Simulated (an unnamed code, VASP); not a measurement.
## SiC (Moissanite 3C) in two plane-wave programs

Aim: how closely do two programs agree when they are given the same cell, functional and k mesh? The cell is taken from a series of runs on this material, whose earlier steps may have relaxed, scaled, displaced or heated it; both programs get it as it stands.

Program: the unnamed code. Level of theory: plane waves, with VASP 6.6.1 beside it; PBE. Results are calculated unless marked as measured.

## (1) Starting point

The structure is orthorhombic, space group Imm2 (No. 44). Conventional cell: a = 2.973 Å, b = 3.090 Å, c = 4.440 Å, α = 90.00°, β = 90.00°, γ = 90.00°. Nearest to C lie 4 Si at 1.87 to 1.89 Å. Si has 4 C at 1.87 to 1.89 Å nearest. Farther neighbours are not listed.

Structure file:

```cif
data_structure
_symmetry_space_group_name_H-M 'Imm2'
_symmetry_Int_Tables_number 44
_cell_length_a 2.9730
_cell_length_b 3.0897
_cell_length_c 4.4398
_cell_angle_alpha 90.000
_cell_angle_beta 90.000
_cell_angle_gamma 90.000
_cell_volume 40.78
loop_
_atom_site_label
_atom_site_type_symbol
_atom_site_symmetry_multiplicity
_atom_site_Wyckoff_symbol
_atom_site_fract_x
_atom_site_fract_y
_atom_site_fract_z
_atom_site_occupancy
C1 C 2 b 0.00000 0.50000 0.24804 1
Si1 Si 2 a 0.50000 0.50000 0.50196 1
```

## (2) the unnamed code: zone-centre phonons, PBE, pair 1

The unnamed code runs on its PAW soft_1 files.

Second derivatives magnify differences that forces hide, and they need a tight electronic threshold.

input.yaml

```yaml
crystal:
  lattice:
    - [-0.0412336211, 2.1434957416, 2.2198936479]
    - [2.1434957416, -0.0412336211, 2.2198936479]
    - [2.1022621204, 2.1022621204, 0.0]
  atoms:
    - { symbol: C, position: [0.748037885, 0.748037885, 0.751962115] }
    - { symbol: Si, position: [0.001962115, 0.001962115, -0.001962115] }
kpoints:
  mp_grid: { grid: [12, 12, 12] }
hamiltonian:
  xc: pbe
  pseudopotentials: { kind: paw, paw: { folder: soft_1 } }
scf:
  occupations: { method: fixed }
output:
  eigenvalues: true
phonons:
  method: dfpt
```

The run is started by

```console
$ dft run input.yaml --threads 4 --pin off --max-ram 10240MiB --backend cpu --events-out ev --progress --plain --runs-dir out
```

Numbers of over 12 decimals in the logs are rounded to 6 here.

The program printed:

```text
zone centre: on kpoints.mp_grid the ground state, and the responses unless they are solved on pairs of k-points, stand on 476 of the mesh's 1728 k-points, reduced under 2 symmetry operations, with k and −k counted as one. Each operation leaves every solved displacement unchanged or reverses it
Engine: dft, aarch64-unknown-linux-gnu
Pseudopotentials: kind: paw
Pseudopotential: C, paw, valence charge 4, recommended cutoff 420 eV (normal), soft_1/C.paw
Pseudopotential: Si, paw, valence charge 4, recommended cutoff 420 eV (normal), soft_1/Si.paw
Functional definition: PBE
  parameter kappa = 0.804
  parameter beta = 0.066725
  exchange = pbe_x(kappa = kappa, mu = beta*pi^2/3)
  correlation = pbe_c(beta = beta)
Crystal: 2 atoms, lattice volume = 20.391 Å³
Basis set: ecut = 420 eV, 395 PW (Γ), exchange–correlation on 48×48×48 points (8 copies of the dense FFT grid, shifted against one another)
Bands: 8, of which v1, the nominal top of the filled ones, is band 4 counted from 1 (3 counted from 0)
Symmetry: 4 space group operations
k-points: 476 of 1728 (irreducible under 2 space group operations, time reversal used)
Non-local potential: C, projectors of the file, l = 0: 2, l = 1: 2, l = 2: 1
Non-local potential: Si, projectors of the file, l = 0: 2, l = 1: 2, l = 2: 1
PAW form: soft (Blöchl's): semilocal exchange-correlation on the pseudo side does not see the compensation charge
PAW one-centre angular grid: C, 110 points (default); XC on 64 Gauss nodes
PAW one-centre angular grid: Si, 110 points (default); XC on 64 Gauss nodes
Initial density: superposition of atomic densities (chi_scale 0.1, normalization cell, long waves kept (reshape's long-wave potential 0.00 eV rms))
Initial wavefunctions: pseudopotential atomic-orbital guess
Functional: x = pbe(κ = 0.804, μ = 0.219515), c = pbe(β = 0.066725)
SCF iter   1: F=—  HF=-888.651704 eV  |F-HF|=—  |Δ(HF+E_count)|=         —  Δρ=1.41e-1  dr2=4.94e0  ethr=3.10e-3  ⟨swp⟩=4.6  Hψ=26467  notcnv=0  defer=457
preconditioner: auto → none  [insulator: Δε(μ)=2.955 eV  Ē_g=14.871 eV  n_scr=0 (ndim 8)  ℏωp=23.3 eV  f_vac=0.000  ε∞_Penn≈3.4]
SCF iter   2: F=—  HF=-887.188788 eV  |F-HF|=—  |Δ(HF+E_count)|=    1.46e0  Δρ=4.97e-2  dr2=3.10e-1  ethr=3.10e-3  ⟨swp⟩=3.0  Hψ=12181  notcnv=0  defer=926
SCF iter   3: F=—  HF=-887.113858 eV  |F-HF|=—  |Δ(HF+E_count)|=   7.49e-2  Δρ=1.99e-2  dr2=4.15e-2  ethr=3.10e-3  ⟨swp⟩=2.4  Hψ=6975  notcnv=0  defer=926
SCF iter   4: F=—  HF=-887.111623 eV  |F-HF|=—  |Δ(HF+E_count)|=   2.23e-3  Δρ=1.49e-3  dr2=2.83e-4  ethr=5.19e-4  ⟨swp⟩=2.0  Hψ=4762  notcnv=0  defer=950
SCF iter   5: F=—  HF=-887.111746 eV  |F-HF|=—  |Δ(HF+E_count)|=   1.23e-4  Δρ=2.29e-4  dr2=3.64e-6  ethr=3.54e-6  ⟨swp⟩=2.5  Hψ=6588  notcnv=0  defer=952
SCF iter   6: F=—  HF=-887.111752 eV  |F-HF|=—  |Δ(HF+E_count)|=   5.80e-6  Δρ=4.75e-5  dr2=2.87e-7  ethr=4.55e-8  ⟨swp⟩=2.0  Hψ=5711  notcnv=0  defer=101
SCF iter   7: F=—  HF=-887.111752 eV  |F-HF|=—  |Δ(HF+E_count)|=   1.32e-7  Δρ=8.00e-6  dr2=6.65e-9  ethr=3.59e-9  ⟨swp⟩=2.2  Hψ=5331  notcnv=0  defer=4
SCF iter   8: F=—  HF=-887.111752 eV  |F-HF|=—  |Δ(HF+E_count)|=  8.45e-10  Δρ=1.31e-6  dr2=1.61e-10  ethr=8.31e-11  ⟨swp⟩=2.3  Hψ=5761  notcnv=0  defer=4
SCF iter   9: F=-887.111752 eV  HF=-887.111752 eV  |F-HF|=2.27e-12  |Δ(HF+E_count)|=  1.14e-10  Δρ=8.11e-8  dr2=7.84e-13  ethr=1.25e-12  ⟨swp⟩=7.8  Hψ=24583  notcnv=0
SCF 1 converged in 9 iterations: F = -887.111752 eV  dr2 = 7.84e-13
  greatest PAW one-centre occupation: 0.649 electrons in one spin orbital (limit 2), on the C atom at site 0 (counted from 0), in its partial waves of l = 0
DFPT response loops at Γ: preconditioner auto → none (the input reference at scf.mixing.eps_inf says where Resta's filter doesn't serve); β = 0.50; Broyden in place of MSR1
SCF converged after 9 iterations
Free energy (F): -887.111752 eV
Harris-Foulkes:  -887.111752 eV  (|F-HF|=2.27e-12)
Internal energy: -887.111752 eV  (E = F + TS)
E sigma→0 (E₀):  -887.111752 eV
Fermi energy:    9.984753 eV
--- Per-component energies (eV) ---
  E_band       = 29.927422
  E_kinetic    = 134.129770
  E_local      = -94.367319  (includes V_loc(G=0)·N_el)
  E_nonlocal   = 45.310900
  E_hartree    = 31.657781
  E_xc         = -105.917855
  E_vxc        = -109.018882  (∫ρ·V_xc dr)
  E_paw        = -611.700166  (= ΣΔE_a)
  E_vpaw       = -9.442660  (= ΣTr[D̂ρ^β])
  E_aug_tail   = 0.000053  (compensation charges beyond the density's cutoff)
  E_ewald      = -286.224915
  E_smearing   = -0.000000  (= −TS)
  E_closure    = -0.000000  (closes the sum)
  Σ components = -887.111752   (vs F -887.111752, Δ=0.00e0)
--- Band table (eV; the first three rows and the last of 476) ---
  k-point 0: bands = ["-5.8552", "9.4935", "9.5494", "9.9848", "15.7604", "16.6284", "17.4230", "17.4980"]
  k-point 1: bands = ["-5.7136", "9.0367", "9.4638", "9.6177", "15.8904", "16.8329", "17.4951", "17.7623"]
  k-point 2: bands = ["-5.2926", "7.4745", "9.2543", "9.2550", "15.8223", "17.2801", "17.6020", "18.5527"]
  k-point 475: bands = ["-0.9559", "1.5266", "6.3600", "7.0807", "11.1668", "14.5460", "23.9379", "23.9775"]
--- Phonons (Γ-DFPT): 4 representative perturbations + reference, on 476 of 1728 k-points (Σ response iterations 12) ---
  k mesh reduced under 2 symmetry operations, with k and −k counted as one. Each operation leaves every solved displacement unchanged or reverses it
  ASR residual: 2.190e-5 → 0.000e0 eV/Å²; symmetrization residual: 6.178e-7 eV/Å²
  ASR residual per site (eV/Å²): 2.19e-5 9.59e-6
  Γ frequencies (cm⁻¹): 0.00 0.00 0.00 777.47 805.32 813.68
  non-analytic LO–TO correction: not included (Born effective charges unavailable; polar crystals: no LO–TO splitting at Γ)
```

It took 6.9 s on 4 threads of Arm Neoverse V2, shared host; peak memory 0.48 GiB.

## (3) VASP: zone-centre phonons, PBE, pair 1

The same cell, functional and mesh now go to VASP, with its own data sets.

Lines of VASP's logs that name or quote its potential files are left out.

INCAR

```
SYSTEM = SiC
PREC = Accurate
ENCUT = 600
EDIFF = 1E-08
NELM = 120
ISMEAR = 0
SIGMA = 0.01
LREAL = .FALSE.
ALGO = Normal
GGA = PE
NBANDS = 10
LORBIT = 11
LWAVE = .FALSE.
LCHARG = .FALSE.
ISIF = 2
IBRION = 8
LASPH = .TRUE.
GGA_COMPAT = .FALSE.
EFERMI = MIDGAP
KPAR = 2
```

POSCAR

```
SiC
1.0
   -0.0412336211      2.1434957416      2.2198936479
    2.1434957416     -0.0412336211      2.2198936479
    2.1022621204      2.1022621204      0.0000000000
C Si
1 1
Direct
    0.7480378850      0.7480378850      0.7519621150
    0.0019621150      0.0019621150      0.9980378850
```

KPOINTS

```
Automatic mesh
0
Gamma
12 12 12
0 0 0
```

The projector-augmented-wave data sets are C and Si (PBE family, release 64).

The run is started by

```console
$ mpirun -np 2 vasp_std
```

The program printed:

```text
[banner, memory and clock lines left out]
running    2 mpi-ranks, on    1 nodes
 distrk:  each k-point on    1 cores,    2 groups
 distr:  one band on    1 cores,    1 groups

 POSCAR found type information on POSCAR C Si
 POSCAR found :  2 types and       2 ions
 LDA part: xc-table for (Slater+PW92), standard interpolation
 POSCAR, INCAR and KPOINTS ok, starting setup
 FFT: planning ... GRIDC
 FFT: planning ... GRID_SOFT
 FFT: planning ... GRID
 WAVECAR not read
 entering main loop
       N       E                     dE             d eps       ncg     rms          rms(c)
DAV:   1     0.543763390476E+01    0.54376E+01   -0.43561E+03  5826   0.762E+02
DAV:   2    -0.162312004777E+02   -0.21669E+02   -0.20477E+02  7416   0.119E+02
DAV:   3    -0.169066931399E+02   -0.67549E+00   -0.67413E+00  6624   0.182E+01
DAV:   4    -0.169096117871E+02   -0.29186E-02   -0.29184E-02  6426   0.146E+00
DAV:   5    -0.169096253407E+02   -0.13554E-04   -0.13554E-04  6572   0.936E-02    0.895E+00
DAV:   6    -0.150741261210E+02    0.18355E+01   -0.67878E+00  5864   0.127E+01    0.396E+00
DAV:   7    -0.150188014418E+02    0.55325E-01   -0.39283E-01  6796   0.388E+00    0.180E+00
DAV:   8    -0.150108695336E+02    0.79319E-02   -0.21335E-02  5844   0.105E+00    0.166E-01
DAV:   9    -0.150110072952E+02   -0.13776E-03   -0.15126E-03  7430   0.243E-01    0.112E-01
DAV:  10    -0.150111080171E+02   -0.10072E-03   -0.20522E-04  6194   0.976E-02    0.263E-02
DAV:  11    -0.150111118102E+02   -0.37930E-05   -0.33651E-05  6462   0.344E-02    0.680E-03
DAV:  12    -0.150111120090E+02   -0.19878E-06   -0.14463E-06  6078   0.846E-03    0.115E-03
DAV:  13    -0.150111120894E+02   -0.80471E-07   -0.12116E-07  6236   0.269E-03    0.112E-03
DAV:  14    -0.150111121109E+02   -0.21477E-07   -0.26157E-09  3164   0.390E-04    0.433E-04
DAV:  15    -0.150111121156E+02   -0.47171E-08   -0.40566E-09  2916   0.414E-04
   1 F= -.15011112E+02 E0= -.15011112E+02  d E =0.000000E+00
 Linear response reoptimize wavefunctions to high precision
DAV:   1    -0.150111121142E+02    0.13808E-08   -0.22078E-10  4090   0.120E-04
DAV:   2    -0.150111121143E+02   -0.45475E-11   -0.69591E-12  2858   0.253E-05
 Linear response DOF=           4
 Linear response progress:
  Degree of freedom:   1/  4
       N       E                     dE             d eps       ncg     rms          rms(c)
RMM:   1    -0.127135342584E+00   -0.12714E+00    0.61950E-02 38975   0.206E+00
RMM:   2    -0.124475657576E+00    0.26597E-02   -0.23625E-03 26510   0.397E-01    0.200E-01
RMM:   3    -0.124654720535E+00   -0.17906E-03   -0.70842E-04 26201   0.169E-01    0.997E-02
RMM:   4    -0.125805520447E+00   -0.11508E-02   -0.55475E-04 26215   0.144E-01    0.197E-02
RMM:   5    -0.125804429805E+00    0.10906E-05   -0.79422E-06 27997   0.231E-02    0.178E-03
RMM:   6    -0.125812177561E+00   -0.77478E-05   -0.10459E-07 29017   0.236E-03    0.966E-04
RMM:   7    -0.125807468904E+00    0.47087E-05   -0.63110E-08 28715   0.853E-04    0.779E-05
RMM:   8    -0.125808341601E+00   -0.87270E-06   -0.33889E-08 30501   0.125E-04    0.326E-05
RMM:   9    -0.125808238793E+00    0.10281E-06   -0.28606E-09 29307   0.509E-05    0.487E-06
RMM:  10    -0.125808229651E+00    0.91424E-08   -0.30101E-09 31396   0.763E-06    0.262E-06
 first order change of Fermi-energy   0.11716E-03
 force on displaced ion       1 direction 1 : -19.575  -0.887   0.001
 Linear response progress:
  Degree of freedom:   2/  4
       N       E                     dE             d eps       ncg     rms          rms(c)
RMM:   1    -0.126708713172E+00   -0.12671E+00    0.71078E-02 12404   0.207E+00
RMM:   2    -0.124275657973E+00    0.24331E-02   -0.23382E-03  8585   0.395E-01    0.206E-01
RMM:   3    -0.124400690717E+00   -0.12503E-03   -0.76040E-04  8410   0.174E-01    0.103E-01
RMM:   4    -0.125549775024E+00   -0.11491E-02   -0.60145E-04  8364   0.149E-01    0.200E-02
RMM:   5    -0.125535190571E+00    0.14584E-04   -0.92057E-06  8932   0.239E-02    0.197E-03
RMM:   6    -0.125544164009E+00   -0.89734E-05   -0.11183E-07  9233   0.256E-03    0.993E-04
RMM:   7    -0.125539640711E+00    0.45233E-05   -0.94324E-09  9187   0.701E-04    0.273E-04
RMM:   8    -0.125539723032E+00   -0.82321E-07   -0.11737E-09  9430   0.249E-04    0.311E-05
RMM:   9    -0.125539550907E+00    0.17213E-06    0.22397E-10  9539   0.426E-05    0.954E-06
RMM:  10    -0.125539642116E+00   -0.91210E-07    0.54339E-10  9575   0.184E-05    0.300E-06
RMM:  11    -0.125539643081E+00   -0.96453E-09    0.57542E-10  8789   0.477E-06    0.457E-07
 first order change of Fermi-energy  -0.23823E+01
 force on displaced ion       1 direction 3 :  -0.000  -0.000 -20.043
 Linear response progress:
  Degree of freedom:   3/  4
       N       E                     dE             d eps       ncg     rms          rms(c)
RMM:   1    -0.159309234542E-01   -0.15931E-01   -0.76777E-03 42504   0.853E-01
RMM:   2    -0.138607716566E-01    0.20702E-02   -0.58725E-04 26675   0.192E-01    0.125E-01
RMM:   3    -0.137644247367E-01    0.96347E-04   -0.45717E-05 27290   0.489E-02    0.725E-02
RMM:   4    -0.138126736847E-01   -0.48249E-04   -0.51612E-05 27275   0.541E-02    0.894E-03
RMM:   5    -0.137924871649E-01    0.20187E-04   -0.21043E-06 28034   0.112E-02    0.182E-03
RMM:   6    -0.137879611748E-01    0.45260E-05   -0.54566E-08 28536   0.148E-03    0.731E-04
RMM:   7    -0.137863002333E-01    0.16609E-05   -0.55220E-08 28769   0.402E-04    0.113E-04
RMM:   8    -0.137863503599E-01   -0.50127E-07   -0.23586E-08 29653   0.986E-05    0.159E-05
RMM:   9    -0.137863727059E-01   -0.22346E-07   -0.72863E-09 29626   0.273E-05    0.981E-06
RMM:  10    -0.137863478674E-01    0.24839E-07   -0.11789E-09 30262   0.671E-06    0.930E-07
RMM:  11    -0.137863470163E-01    0.85109E-09    0.31291E-11 23122   0.133E-06    0.220E-07
 first order change of Fermi-energy   0.31926E-05
 force on displaced ion       2 direction 1 : -19.575  -0.888   0.000
 Linear response progress:
  Degree of freedom:   4/  4
       N       E                     dE             d eps       ncg     rms          rms(c)
RMM:   1    -0.160815208425E-01   -0.16082E-01   -0.27287E-03 13211   0.874E-01
RMM:   2    -0.143220524664E-01    0.17595E-02   -0.59341E-04  8663   0.192E-01    0.132E-01
RMM:   3    -0.142372071747E-01    0.84845E-04   -0.61401E-05  8802   0.538E-02    0.753E-02
RMM:   4    -0.143091465251E-01   -0.71939E-04   -0.55567E-05  8726   0.539E-02    0.113E-02
RMM:   5    -0.143011608065E-01    0.79857E-05   -0.15708E-06  9002   0.991E-03    0.299E-03
RMM:   6    -0.142919335661E-01    0.92272E-05   -0.27959E-07  8940   0.368E-03    0.961E-04
RMM:   7    -0.142902831870E-01    0.16504E-05   -0.18991E-08  9202   0.592E-04    0.259E-04
RMM:   8    -0.142896938554E-01    0.58933E-06   -0.41821E-09  9161   0.196E-04    0.360E-05
RMM:   9    -0.142897752397E-01   -0.81384E-07   -0.12726E-09  9537   0.441E-05    0.696E-06
RMM:  10    -0.142897574545E-01    0.17785E-07   -0.40428E-10  9450   0.119E-05    0.429E-06
RMM:  11    -0.142897527095E-01    0.47449E-08   -0.18481E-09  8795   0.317E-06    0.280E-07
 first order change of Fermi-energy   0.23832E+01
 force on displaced ion       2 direction 3 :  -0.000  -0.000 -20.045
 Linear response finished
```

Parts of OUTCAR (step 3):

```text
ion  position               nearest neighbor table
   1  0.748  0.748  0.752-   2 1.87   2 1.87   2 1.89   2 1.89
   2  0.002  0.002  0.998-   1 1.87   1 1.87   1 1.89   1 1.89

  LATTYP: Found a body centered orthorhombic cell.
 ALAT       =     2.9730476023
 B/A-ratio  =     1.0392278591
 C/A-ratio  =     1.4933455126

 Subroutine GETGRP returns: Found  4 space group operations
 (whereof  4 operations were pure point group operations)

The static configuration has the point symmetry C_2v.

 Found    280 irreducible k-points:

   k-points           NKPTS =    280   k-points in BZ     NKDIM =    280   number of bands    NBANDS=     10

   dimension x,y,z NGX =    28 NGY =   28 NGZ =   24
   dimension x,y,z NGXF=    56 NGYF=   56 NGZF=   48

   ENCUT  =  600.0 eV  44.10 Ry    6.64 a.u.   6.16  6.16  5.94*2*pi/ulx,y,z

   NELECT =       8.0000    total number of electrons

 k-points in reciprocal lattice and weights: Automatic mesh
   0.00000000  0.00000000  0.00000000       0.001
   0.08333333  0.00000000  0.00000000       0.002
   0.16666667  0.00000000  0.00000000       0.002
   0.25000000  0.00000000  0.00000000       0.002
   0.33333333  0.00000000  0.00000000       0.002
   0.41666667  0.00000000  0.00000000       0.002
   0.50000000  0.00000000  0.00000000       0.001
   0.08333333  0.08333333  0.00000000       0.001
   0.16666667  0.08333333  0.00000000       0.002
[...]
0.25000000  0.25000000  0.50000000       0.001
  -0.25000000  0.25000000  0.50000000       0.001

 average (electrostatic) potential at core
       1 -44.5750       2 -80.1766

  Total        1.2513186      1.2513186     -0.0299083      1.2828367     -0.0000000     -0.0000000
  in kB       98.3177218     98.3177218     -2.3499302    100.7941366     -0.0000000     -0.0000000
  external PRESSURE =      64.7618378 kB  Pullay stress =       0.0000000 kB

  energy-cutoff  :      600.00
  volume of cell :       20.39
      direct lattice vectors                 reciprocal lattice vectors
    -0.041233621  2.143495742  2.219893648    -0.228861299  0.228861299  0.225236015
     2.143495742 -0.041233621  2.219893648     0.228861299 -0.228861299  0.225236015
     2.102262120  2.102262120  0.000000000     0.237839038  0.237839038 -0.225236015

 POSITION                                       TOTAL-FORCE (eV/Angst)
 -----------------------------------------------------------------------------------
      3.15339      3.15339      3.32113         0.000000      0.000000      0.000767
      2.10226      2.10226      0.00871        -0.000000     -0.000000     -0.000767
 -----------------------------------------------------------------------------------
    total drift:                               -0.000002     -0.000002      0.000200

 Eigenvectors and eigenvalues of the dynamical matrix
 ----------------------------------------------------

   1 f  =   24.380951 THz   153.190036 2PiTHz  813.261003 cm-1   100.831468 meV
             X         Y         Z           dx          dy          dz
      3.153393  3.153393  3.321129     0.591788    0.591788    0.000000
      2.102262  2.102262  0.008711    -0.387023   -0.387023   -0.000000

   2 f  =   24.130418 THz   151.615887 2PiTHz  804.904099 cm-1    99.795345 meV
             X         Y         Z           dx          dy          dz
      3.153393  3.153393  3.321129     0.000000    0.000000   -0.836913
      2.102262  2.102262  0.008711    -0.000000   -0.000000    0.547337

   3 f  =   23.299830 THz   146.397151 2PiTHz  777.198682 cm-1    96.360312 meV
             X         Y         Z           dx          dy          dz
      3.153393  3.153393  3.321129    -0.591799    0.591799    0.000000
      2.102262  2.102262  0.008711     0.387006   -0.387006   -0.000000

   4 f/i=    0.000208 THz     0.001304 2PiTHz    0.006922 cm-1     0.000858 meV
             X         Y         Z           dx          dy          dz
      3.153393  3.153393  3.321129    -0.387006    0.387006    0.000000
      2.102262  2.102262  0.008711    -0.591799    0.591799    0.000000

   5 f/i=    0.000461 THz     0.002899 2PiTHz    0.015392 cm-1     0.001908 meV
             X         Y         Z           dx          dy          dz
      3.153393  3.153393  3.321129     0.387023    0.387023    0.000000
      2.102262  2.102262  0.008711     0.591788    0.591788    0.000000

   6 f/i=    0.000561 THz     0.003525 2PiTHz    0.018714 cm-1     0.002320 meV
             X         Y         Z           dx          dy          dz
      3.153393  3.153393  3.321129     0.000000    0.000000   -0.547337
      2.102262  2.102262  0.008711     0.000000    0.000000   -0.836913

 ELASTIC MODULI CONTR FROM IONIC RELAXATION (kBar)
 Direction    XX          YY          ZZ          XY          YZ          ZX
 --------------------------------------------------------------------------------
 XX          -5.6729     -5.6729     -8.4925    -41.2687     -0.0000     -0.0000
 YY          -5.6729     -5.6729     -8.4925    -41.2687     -0.0000     -0.0000
 ZZ          -8.4925     -8.4925    -12.7135    -61.7804     -0.0000     -0.0000
 XY         -41.2687    -41.2687    -61.7804   -300.2178     -0.0000     -0.0000
 YZ          -0.0000     -0.0000     -0.0000     -0.0000   -310.4722    -97.1801
 ZX          -0.0000     -0.0000     -0.0000     -0.0000    -97.1801   -305.3916
 --------------------------------------------------------------------------------
```

## (4) Comparison

Known differences besides the potentials themselves: fixed occupations in the unnamed code, narrow Gaussian smearing in VASP; the cutoff is 420 eV in the unnamed code and 600 eV in VASP. Total energies have different zeros and are not compared.

Both answers:

```tsv
quantity	unnamed code	VASP	difference
optical mode 1 (cm⁻¹)	777.5	777.2	+0.03 %
optical mode 2 (cm⁻¹)	805.3	804.9	+0.05 %
optical mode 3 (cm⁻¹)	813.7	813.3	+0.05 %
```

Modes are paired by rising frequency, not by their patterns, so a pair may set unlike modes beside each other; they are those without the splitting of longitudinal modes.

(Part 1 of 2 ends here.)

[Lines on the potential files, build, host, timing and source positions are cut from VASP's logs without a mark.]

[Logs are printed without paths, hosts, clocks, repeated set-up lines and the standing remarks that a program may print on its own settings, such as how far it seeks lower states.]

[Hosts, paths, dates, database ids (printed as entryN), source tags and the programs' standing remarks are cut or masked in the printed files.]

[VASP runs that did not converge can be left out without a line of their own.]
